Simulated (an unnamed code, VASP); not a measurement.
# CaZn2P2 in two plane-wave programs

One calculation is typed for both programs; each brings its own data sets and cutoff. How far apart do they land?

Calculated with the unnamed code; plane waves, with VASP 6.6.1 beside it; single point at LDA.

## (1) Set-up

The structure is trigonal, space group P-3m1 (No. 164). The conventional cell has a = 4.038 Å, b = 4.038 Å, c = 6.836 Å, α = 90.00°, β = 90.00°, γ = 120.00°. Nearest to Zn lie 4 P at 2.44 to 2.54 Å. Nearest to Ca lie 6 P at 2.93 Å. Nearest to P lie 4 Zn at 2.44 to 2.54 Å and 3 Ca at 2.93 Å. Farther neighbours are not listed.

## (2) the unnamed code: single point, LDA

The unnamed code runs on its default PAW (the set named soft_2) files.

With cell and atoms fixed, the geometry can't cause a difference; cores, projectors, grids and the points listed under the comparison can.

File input.yaml:

```yaml
crystal:
  lattice:
    - [4.038, 0.0, 0.0]
    - [-2.019, 3.4970105805, 0.0]
    - [0.0, 0.0, 6.836]
  atoms:
    - { symbol: Zn, position: [0.6666666667, 0.3333333333, 0.3682] }
    - { symbol: Zn, position: [0.3333333333, 0.6666666667, 0.6318] }
    - { symbol: Ca, position: [0.0, 0.0, 0.0] }
    - { symbol: P, position: [0.6666666667, 0.3333333333, 0.7394] }
    - { symbol: P, position: [0.3333333333, 0.6666666667, 0.2606] }
hamiltonian:
  xc: lda
  pseudopotentials: { kind: paw }
kpoints:
  mp_grid: { grid: [5, 5, 3] }
scf:
  occupations: { method: gaussian, width: 0.01 }
  n_extra_bands: 5
output:
  forces: true
  stress: true
  eigenvalues: true
```

Launch:

```bash
dft run input.yaml --threads 2 --pin off --max-ram 4608MiB --backend cpu --events-out ev --progress --plain --runs-dir out
```

Numbers of over 12 decimals in the logs are rounded to 6 here.

Log:

```text
scf.n_extra_bands = 5 over 22 filled bands (N_el = 44.0): the run solves 27 bands
Engine: dft, aarch64-unknown-linux-gnu
Pseudopotentials: kind: paw
Pseudopotential: Zn, paw, valence charge 12, recommended cutoff 420 eV (normal), Zn.paw
Pseudopotential: Ca, paw, valence charge 10, recommended cutoff 420 eV (normal), Ca.paw
Pseudopotential: P, paw, valence charge 5, recommended cutoff 420 eV (normal), P.paw
Functional definition: SPW92
  exchange = slater_x
  correlation = pw_c
Crystal: 5 atoms, lattice volume = 96.531 Å³
Basis set: ecut = 420 eV, 1883 PW (Γ)
Bands: 27, of which v1, the nominal top of the filled ones, is band 22 counted from 1 (21 counted from 0)
Symmetry: 12 space group operations
Space group: P-3m1 (ITA 164), of the structure as read, at distance tolerance 4.6e-5 Å
k-points: 12 of 75
Non-local potential: Zn, projectors of the file, l = 0: 2, l = 1: 2, l = 2: 3, l = 3: 1
Non-local potential: Ca, projectors of the file, l = 0: 3, l = 1: 2, l = 2: 2
Non-local potential: P, projectors of the file, l = 0: 2, l = 1: 2, l = 2: 2
PAW form: soft (Blöchl's): semilocal exchange-correlation on the pseudo side does not see the compensation charge
PAW frozen core: Zn, regenerated for the run's functional, and the local potential with it (the file was generated under x = pbe(κ = 0.804, μ = 0.219515), c = pbe(β = 0.066725))
PAW frozen core: Ca, regenerated for the run's functional, and the local potential with it (the file was generated under x = pbe(κ = 0.804, μ = 0.219515), c = pbe(β = 0.066725))
PAW frozen core: P, regenerated for the run's functional, and the local potential with it (the file was generated under x = pbe(κ = 0.804, μ = 0.219515), c = pbe(β = 0.066725))
PAW one-centre angular grid: Zn, 590 points (default); XC on 64 Gauss nodes
PAW one-centre angular grid: Ca, 110 points (default); XC on 64 Gauss nodes
PAW one-centre angular grid: P, 110 points (default); XC on 64 Gauss nodes
Initial density: superposition of atomic densities (neutral atoms: chi_scale 0, normalization atom), corrected by the library's trained network
Initial wavefunctions: pseudopotential atomic-orbital guess
Functional: x = slater, c = lda
SCF iter   1: F=—  HF=-9720.609554 eV  |F-HF|=—  |Δ(HF+E_count)|=         —  Δρ=5.92e-3  dr2=3.38e-2  ethr=1.77e-3  ⟨swp⟩=10.2  Hψ=1934  notcnv=0
preconditioner: auto → Resta (q_TF=auto, 2.393 Å⁻¹)  ε∞=5.7  [insulator: Δε(μ)=0.761 eV  Ē_g=11.243 eV  σ=0.010 eV  W_gap=1.00  n_scr=22 (ndim 8)  ℏωp=24.5 eV  f_vac=0.008  D(μ)=0.00/eV (n_scr^D=0)  ε∞_Penn≈5.7]
SCF iter   2: F=—  HF=-9720.601177 eV  |F-HF|=—  |Δ(HF+E_count)|=   8.38e-3  Δρ=2.99e-3  dr2=9.15e-3  ethr=7.67e-5  ⟨swp⟩=3.0  Hψ=617  notcnv=0  defer=12
SCF iter   3: F=—  HF=-9720.599578 eV  |F-HF|=—  |Δ(HF+E_count)|=   1.60e-3  Δρ=1.73e-3  dr2=1.53e-3  ethr=2.08e-5  ⟨swp⟩=3.2  Hψ=591  notcnv=0  defer=12
SCF iter   4: F=—  HF=-9720.598810 eV  |F-HF|=—  |Δ(HF+E_count)|=   7.68e-4  Δρ=3.89e-4  dr2=1.05e-4  ethr=3.49e-6  ⟨swp⟩=2.1  Hψ=561  notcnv=0  defer=12
SCF iter   5: F=—  HF=-9720.598788 eV  |F-HF|=—  |Δ(HF+E_count)|=   2.14e-5  Δρ=1.19e-4  dr2=1.70e-5  ethr=2.38e-7  ⟨swp⟩=2.0  Hψ=517  notcnv=0  defer=12
SCF iter   6: F=—  HF=-9720.598783 eV  |F-HF|=—  |Δ(HF+E_count)|=   5.11e-6  Δρ=3.41e-5  dr2=1.49e-6  ethr=3.86e-8  ⟨swp⟩=2.0  Hψ=344  notcnv=0  defer=12
SCF iter   7: F=-9720.598784 eV  HF=-9720.598784 eV  |F-HF|=2.05e-8  |Δ(HF+E_count)|=   3.15e-7  Δρ=7.03e-6  dr2=7.30e-8  ethr=2.27e-10  ⟨swp⟩=8.8  Hψ=1718  notcnv=0
SCF 1 converged in 7 iterations: F = -9720.598784 eV  dr2 = 7.30e-8
  greatest PAW one-centre occupation: 0.996 electrons in one spin orbital (limit 2), on the Ca atom at site 2 (counted from 0), in its partial waves of l = 0
SCF converged after 7 iterations
Free energy (F): -9720.598784 eV
Harris-Foulkes:  -9720.598784 eV  (|F-HF|=2.05e-8)
Internal energy: -9720.598784 eV  (E = F + TS)
E sigma→0 (E₀):  -9720.598784 eV
Fermi energy:    8.511937 eV
--- Per-component energies (eV) ---
  E_band       = -77.756092
  E_kinetic    = 681.829733
  E_local      = -4644.916901  (includes V_loc(G=0)·N_el)
  E_nonlocal   = 1367.996132
  E_hartree    = 1896.298789
  E_xc         = -529.966697
  E_vxc        = -400.549121  (∫ρ·V_xc dr)
  E_paw        = -5406.466165  (= ΣΔE_a)
  E_vpaw       = -874.706969  (= ΣTr[D̂ρ^β])
  E_aug_tail   = -0.000754  (compensation charges beyond the density's cutoff)
  E_ewald      = -3089.005072
  E_core_change = 3.632151  (= ΣΔE_core)
  E_smearing   = -0.000000  (= −TS)
  E_closure    = -0.000000  (closes the sum)
  Σ components = -9720.598784   (vs F -9720.598784, Δ=0.00e0)
--- Forces (eV/Å), atoms counted from 1 ---
  atom   1  Zn     0.00000000     0.00000000    -0.02552855
  atom   2  Zn     0.00000000    -0.00000000     0.02552855
  atom   3  Ca     0.00000000     0.00000000     0.00000000
  atom   4  P      0.00000000     0.00000000    -0.24509329
  atom   5  P     -0.00000000    -0.00000000     0.24509329
  max |Σ_I F_I| component: 1.85e-17 eV/Å
--- Stress (GPa, compression-positive) ---
       -5.612570       0.000000      -0.000000
        0.000000      -5.612570      -0.000000
       -0.000000       0.000000      -5.673232
  P = ⅓ Tr σ = -5.6328 GPa (-56.328 kbar)
--- Band table (eV; the first three rows and the last of 12) ---
  k-point 0: bands = [... 18 lower, 6.7514, 8.0095, 8.0957, 8.0957, 8.9281, 9.6060, 10.2107, 10.6879, ... 1 higher]
  k-point 1: bands = [... 18 lower, 7.0003, 7.0003, 7.6354, 7.6354, 8.9633, 10.1571, 10.7638, 10.7638, ... 1 higher]
  k-point 2: bands = [... 18 lower, 5.9789, 6.3359, 7.3718, 7.3944, 9.6572, 10.2221, 11.1414, 11.3312, ... 1 higher]
  k-point 11: bands = [... 18 lower, 4.4272, 5.4294, 5.9007, 6.3869, 9.9177, 10.4289, 11.4072, 11.6554, ... 1 higher]
```

It took 2.1 s on 2 threads of Arm Neoverse V1, shared host; peak memory 0.35 GiB.

The run ends at a pressure of -5.63 GPa, with forces up to 0.25 eV/Å.

## (3) VASP: single point, LDA

The same cell, functional (in two slightly different forms), mesh and smearing now go to VASP, with its own data sets and cutoff.

Lines of VASP's logs that name or quote its potential files are left out.

File INCAR:

```
SYSTEM = CaZn2P2
PREC = Accurate
ENCUT = 400
EDIFF = 1E-07
NELM = 100
ISMEAR = 0
SIGMA = 0.01
LREAL = .FALSE.
ALGO = Normal
GGA = CA
NBANDS = 28
LORBIT = 11
LWAVE = .FALSE.
LCHARG = .FALSE.
KPAR = 2
```

File POSCAR:

```
CaZn2P2
1.0
    4.0380000000      0.0000000000      0.0000000000
   -2.0190000000      3.4970105805      0.0000000000
    0.0000000000      0.0000000000      6.8360000000
Zn Ca P
2 1 2
Direct
    0.6666666667      0.3333333333      0.3682000000
    0.3333333333      0.6666666667      0.6318000000
    0.0000000000      0.0000000000      0.0000000000
    0.6666666667      0.3333333333      0.7394000000
    0.3333333333      0.6666666667      0.2606000000
```

File KPOINTS:

```
Automatic mesh
0
Gamma
5 5 3
0 0 0
```

PAW data sets: Zn, Ca_sv and P (PBE family, release 64).

Launch:

```bash
mpirun -np 2 vasp_std
```

Log:

```text
[banner, memory and clock lines left out]
running    2 mpi-ranks, on    1 nodes
 distrk:  each k-point on    1 cores,    2 groups
 distr:  one band on    1 cores,    1 groups

 POSCAR found type information on POSCAR ZnCaP
 POSCAR found :  3 types and       5 ions
|                                                                             |
|               ----> ADVICE to this user running VASP <----                  |
|                                                                             |
|     You enforced a specific xc type in the INCAR file but a different       |
|     [... a line on the potential file left out ...]
|     I HOPE YOU KNOW WHAT YOU ARE DOING!                                     |
|                                                                             |

 LDA part: xc-table for (Slater(with rela. corr.)+CA(PZ))
 , standard interpolation
 POSCAR, INCAR and KPOINTS ok, starting setup
 FFT: planning ... GRIDC
 FFT: planning ... GRID_SOFT
 FFT: planning ... GRID
 WAVECAR not read
 entering main loop
       N       E                     dE             d eps       ncg     rms          rms(c)
DAV:   1     0.273770364062E+03    0.27377E+03   -0.17970E+04   672   0.153E+03
DAV:   2    -0.190518875350E+01   -0.27568E+03   -0.26849E+03   680   0.354E+02
DAV:   3    -0.224112275485E+02   -0.20506E+02   -0.20232E+02   808   0.104E+02
DAV:   4    -0.232204807324E+02   -0.80925E+00   -0.80641E+00  1112   0.167E+01
DAV:   5    -0.232334110707E+02   -0.12930E-01   -0.12923E-01   912   0.192E+00    0.752E+00
DAV:   6    -0.216706785198E+02    0.15627E+01   -0.71941E+00   856   0.565E+01    0.632E+00
DAV:   7    -0.216929301251E+02   -0.22252E-01   -0.23657E+00   748   0.112E+01    0.317E+00
DAV:   8    -0.216768495841E+02    0.16081E-01   -0.90305E-02  1048   0.299E+00    0.116E+00
DAV:   9    -0.216726558871E+02    0.41937E-02   -0.16343E-02   884   0.182E+00    0.141E-01
DAV:  10    -0.216727278910E+02   -0.72004E-04   -0.13476E-03   840   0.268E-01    0.949E-02
DAV:  11    -0.216727440283E+02   -0.16137E-04   -0.13960E-04  1108   0.650E-02    0.338E-02
DAV:  12    -0.216727479307E+02   -0.39024E-05   -0.18922E-05   904   0.364E-02    0.860E-03
DAV:  13    -0.216727471344E+02    0.79636E-06   -0.32906E-06   936   0.115E-02    0.294E-03
DAV:  14    -0.216727471012E+02    0.33127E-07   -0.10150E-06   832   0.542E-03    0.104E-03
DAV:  15    -0.216727470922E+02    0.90249E-08   -0.19584E-07   576   0.414E-03
   1 F= -.21672747E+02 E0= -.21672747E+02  d E =-.154787E-34
```

Parts of OUTCAR (step 3):

```text
ion  position               nearest neighbor table
   1  0.667  0.333  0.368-   5 2.44   5 2.44   5 2.44   4 2.54   2 2.95   2 2.95   2 2.95
   2  0.333  0.667  0.632-   4 2.44   4 2.44   4 2.44   5 2.54   1 2.95   1 2.95   1 2.95
   3  0.000  0.000  0.000-   4 2.93   5 2.93   4 2.93   5 2.93   4 2.93   5 2.93
   4  0.667  0.333  0.739-   2 2.44   2 2.44   2 2.44   1 2.54   3 2.93   3 2.93   3 2.93
   5  0.333  0.667  0.261-   1 2.44   1 2.44   1 2.44   2 2.54   3 2.93   3 2.93   3 2.93

  LATTYP: Found a hexagonal cell.
 ALAT       =     4.0380000000
 C/A-ratio  =     1.6929172858

 Subroutine GETGRP returns: Found 12 space group operations
 (whereof 12 operations were pure point group operations)

The static configuration has the point symmetry D_3d.

 Found     12 irreducible k-points:

   k-points           NKPTS =     12   k-points in BZ     NKDIM =     12   number of bands    NBANDS=     28

   dimension x,y,z NGX =    28 NGY =   28 NGZ =   48
   dimension x,y,z NGXF=    56 NGYF=   56 NGZF=   96

   ENCUT  =  400.0 eV  29.40 Ry    5.42 a.u.   6.58  6.58 11.15*2*pi/ulx,y,z

   NELECT =      44.0000    total number of electrons

 k-points in reciprocal lattice and weights: Automatic mesh
   0.00000000  0.00000000  0.00000000       0.013
   0.20000000 -0.00000000  0.00000000       0.080
   0.40000000 -0.00000000  0.00000000       0.080
   0.20000000  0.20000000  0.00000000       0.080
   0.40000000  0.20000000  0.00000000       0.080
   0.00000000  0.00000000  0.33333333       0.027
   0.20000000 -0.00000000  0.33333333       0.080
   0.00000000  0.20000000  0.33333333       0.080
   0.40000000 -0.00000000  0.33333333       0.080
   0.00000000  0.40000000  0.33333333       0.080
   0.20000000  0.20000000  0.33333333       0.160
   0.40000000  0.20000000  0.33333333       0.160

 average (electrostatic) potential at core
       1 -35.1261       2 -35.1261       3 -45.1980       4 -83.8405       5 -83.8405

 E-fermi :   3.9905

 k-point     1 :       0.0000    0.0000    0.0000
  band No.  band energies     occupation
    ...
     18       2.5532      2.00000
     19       2.5532      2.00000
     20       3.8182      2.00000
     21       3.9060      2.00000
     22       3.9060      2.00000
     23       4.7602      0.00000
     24       5.4363      0.00000
     25       6.0254      0.00000
     26       6.4996      0.00000
     27       6.4996      0.00000
    ...

 k-point     2 :       0.2000   -0.0000    0.0000
  band No.  band energies     occupation
    ...
     18       0.6142      2.00000
     19       1.7891      2.00000
     20       2.1384      2.00000
     21       3.1773      2.00000
     22       3.2002      2.00000
     23       5.4697      0.00000
     24       6.0430      0.00000
     25       6.9610      0.00000
     26       7.1464      0.00000
     27       7.2239      0.00000
    ...

 k-point     3 :       0.4000   -0.0000    0.0000
  band No.  band energies     occupation
    ...
     18      -0.4659      2.00000
     19       0.4494      2.00000
     20       1.5340      2.00000
     21       1.9817      2.00000
     22       2.5116      2.00000
     23       4.7529      0.00000
     24       6.5905      0.00000
     25       6.9148      0.00000
     26       8.0188      0.00000
     27       8.0709      0.00000
    ...

  Total       -3.2590456     -3.2590456     -3.3298757      0.0000000      0.0000000      0.0000000
  in kB      -54.0923316    -54.0923316    -55.2679419      0.0000000      0.0000000      0.0000000
  external PRESSURE =     -54.4842017 kB  Pullay stress =       0.0000000 kB

  energy-cutoff  :      400.00
  volume of cell :       96.53
      direct lattice vectors                 reciprocal lattice vectors
     4.038000000  0.000000000  0.000000000     0.247647350  0.142979264  0.000000000
    -2.019000000  3.497010581  0.000000000     0.000000000  0.285958529  0.000000000
     0.000000000  0.000000000  6.836000000     0.000000000  0.000000000  0.146284377

 POSITION                                       TOTAL-FORCE (eV/Angst)
 -----------------------------------------------------------------------------------
      2.01900      1.16567      2.51702         0.000000      0.000000     -0.024502
     -0.00000      2.33134      4.31898        -0.000000      0.000000      0.024502
      0.00000      0.00000      0.00000        -0.000000      0.000000      0.000000
      2.01900      1.16567      5.05454        -0.000000      0.000000     -0.224487
     -0.00000      2.33134      1.78146        -0.000000      0.000000      0.224487
 -----------------------------------------------------------------------------------
    total drift:                                0.000000     -0.000000      0.000000

  FREE ENERGIE OF THE ION-ELECTRON SYSTEM (eV)
  ---------------------------------------------------
  free  energy   TOTEN  =       -21.6727470922 eV

  energy  without entropy=      -21.6727470922  energy(sigma->0) =      -21.67274709

 total charge
# of ion       s       p       d       tot
------------------------------------------
    1        0.553   0.488   9.768  10.809
    2        0.553   0.488   9.768  10.809
    3        2.033   5.840   0.284   8.157
    4        1.010   1.502   0.000   2.512
    5        1.010   1.502   0.000   2.512
--------------------------------------------------
tot          5.160   9.820  19.821  34.801

[... 3 further parts left out ...]
```

The PAW data sets were made with PBE, though LDA sets exist; this is a small mismatch.

## (4) Comparison

Known differences besides the PAW data sets themselves: the two LDA forms differ slightly; the cutoff is 420 eV in the unnamed code and 400 eV in VASP; the unnamed code makes its cores anew for this functional, VASP keeps those of its PBE data sets. Total energies have different zeros and are not compared.

Both answers:

```
              quantity  unnamed  VASP  difference
        pressure (GPa)   -5.63  -5.45       -0.18
gap on the k mesh (eV)   0.832  0.847      -0.015
```

Forces (eV/Å; atoms numbered as in POSCAR):

```csv
atom,"unnamed code x, y, z","VASP x, y, z"
Zn1,"0.000, 0.000, -0.026","0.000, 0.000, -0.025"
Zn2,"0.000, 0.000, 0.026","0.000, 0.000, 0.025"
Ca3,"0.000, 0.000, 0.000","0.000, 0.000, 0.000"
P4,"0.000, 0.000, -0.245","0.000, 0.000, -0.224"
P5,"0.000, 0.000, 0.245","0.000, 0.000, 0.224"
```

The forces differ by 7.5 meV/Å r.m.s., which is 9.1 % of the r.m.s. force of 0.08 eV/Å (both taken over all components). The unnamed code's pressure holds a Pulay correction of 0.04 GPa; VASP's holds none.

## (5) Summary of results

```json
{
  "r.m.s. force difference (single point, LDA)": "7.5 meV/Å"
}
```

In words: The r.m.s. force difference is 7.5 meV/Å (single point, LDA), within the 12 meV/Å picked in this series as the mark of a large difference. Differences of this kind measure data sets and numerical settings, not the functional's error against experiment.

[Lines on the potential files, build, host, timing and source positions are cut from VASP's logs without a mark.]

[Logs are printed without paths, hosts, clocks, repeated set-up lines and the standing remarks that a program may print on its own settings, such as how far it seeks lower states.]

[Hosts, paths, dates, database ids (printed as entryN), source tags and the programs' standing remarks are cut or masked in the printed files.]
